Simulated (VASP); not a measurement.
A run of VASP 6.6.1:

Contents of INCAR:

```
  PREC = Accurate
  ENCUT = 600
  EDIFF = 1E-7
  ISMEAR = -1
  SIGMA = 0.05
  LREAL = False
  LASPH = True
  NELM = 150
  ALGO = Normal
  ISIF = 3
  LWAVE = False
  LCHARG = False
  ISPIN = 2
  MAGMOM = 0 0 3
  LORBIT = 11
  LMAXMIX = 4
  GGA = PS
  IBRION = 2
  NSW = 40
  EDIFFG = -0.005
```

File KPOINTS:

```
Automatic mesh
0
Gamma
  8 8 4
```

File POSCAR:

```
FeI2
1.0
    4.0400000000      0.0000000000      0.0000000000
   -2.0200000000      3.4987426313      0.0000000000
    0.0000000000      0.0000000000      6.7500000000
I Fe
2 1
Direct
    0.6666666667      0.3333333333      0.7500000000
    0.3333333333      0.6666666667      0.2500000000
    0.0000000000      0.0000000000      0.0000000000
```

Potentials or basis: VASP PAW PBE potentials, release 64 (I, Fe).

Run with:

```bash
$ cat potpaw_PBE.64/I/POTCAR potpaw_PBE.64/Fe/POTCAR > POTCAR
$ mpirun -np 1 vasp_std > vasp.out
```

Hardware: 1 thread of Intel(R) Xeon(R) 6975P-C (Granite Rapids), with other jobs on the host.

Estimate the wall time of this run.

Run time: 9 min on 1 thread of Intel(R) Xeon(R) 6975P-C (Granite Rapids), on a shared host, peak memory 0.35 GiB. Counts: scf iterations 155, k points 35, ion steps 14.
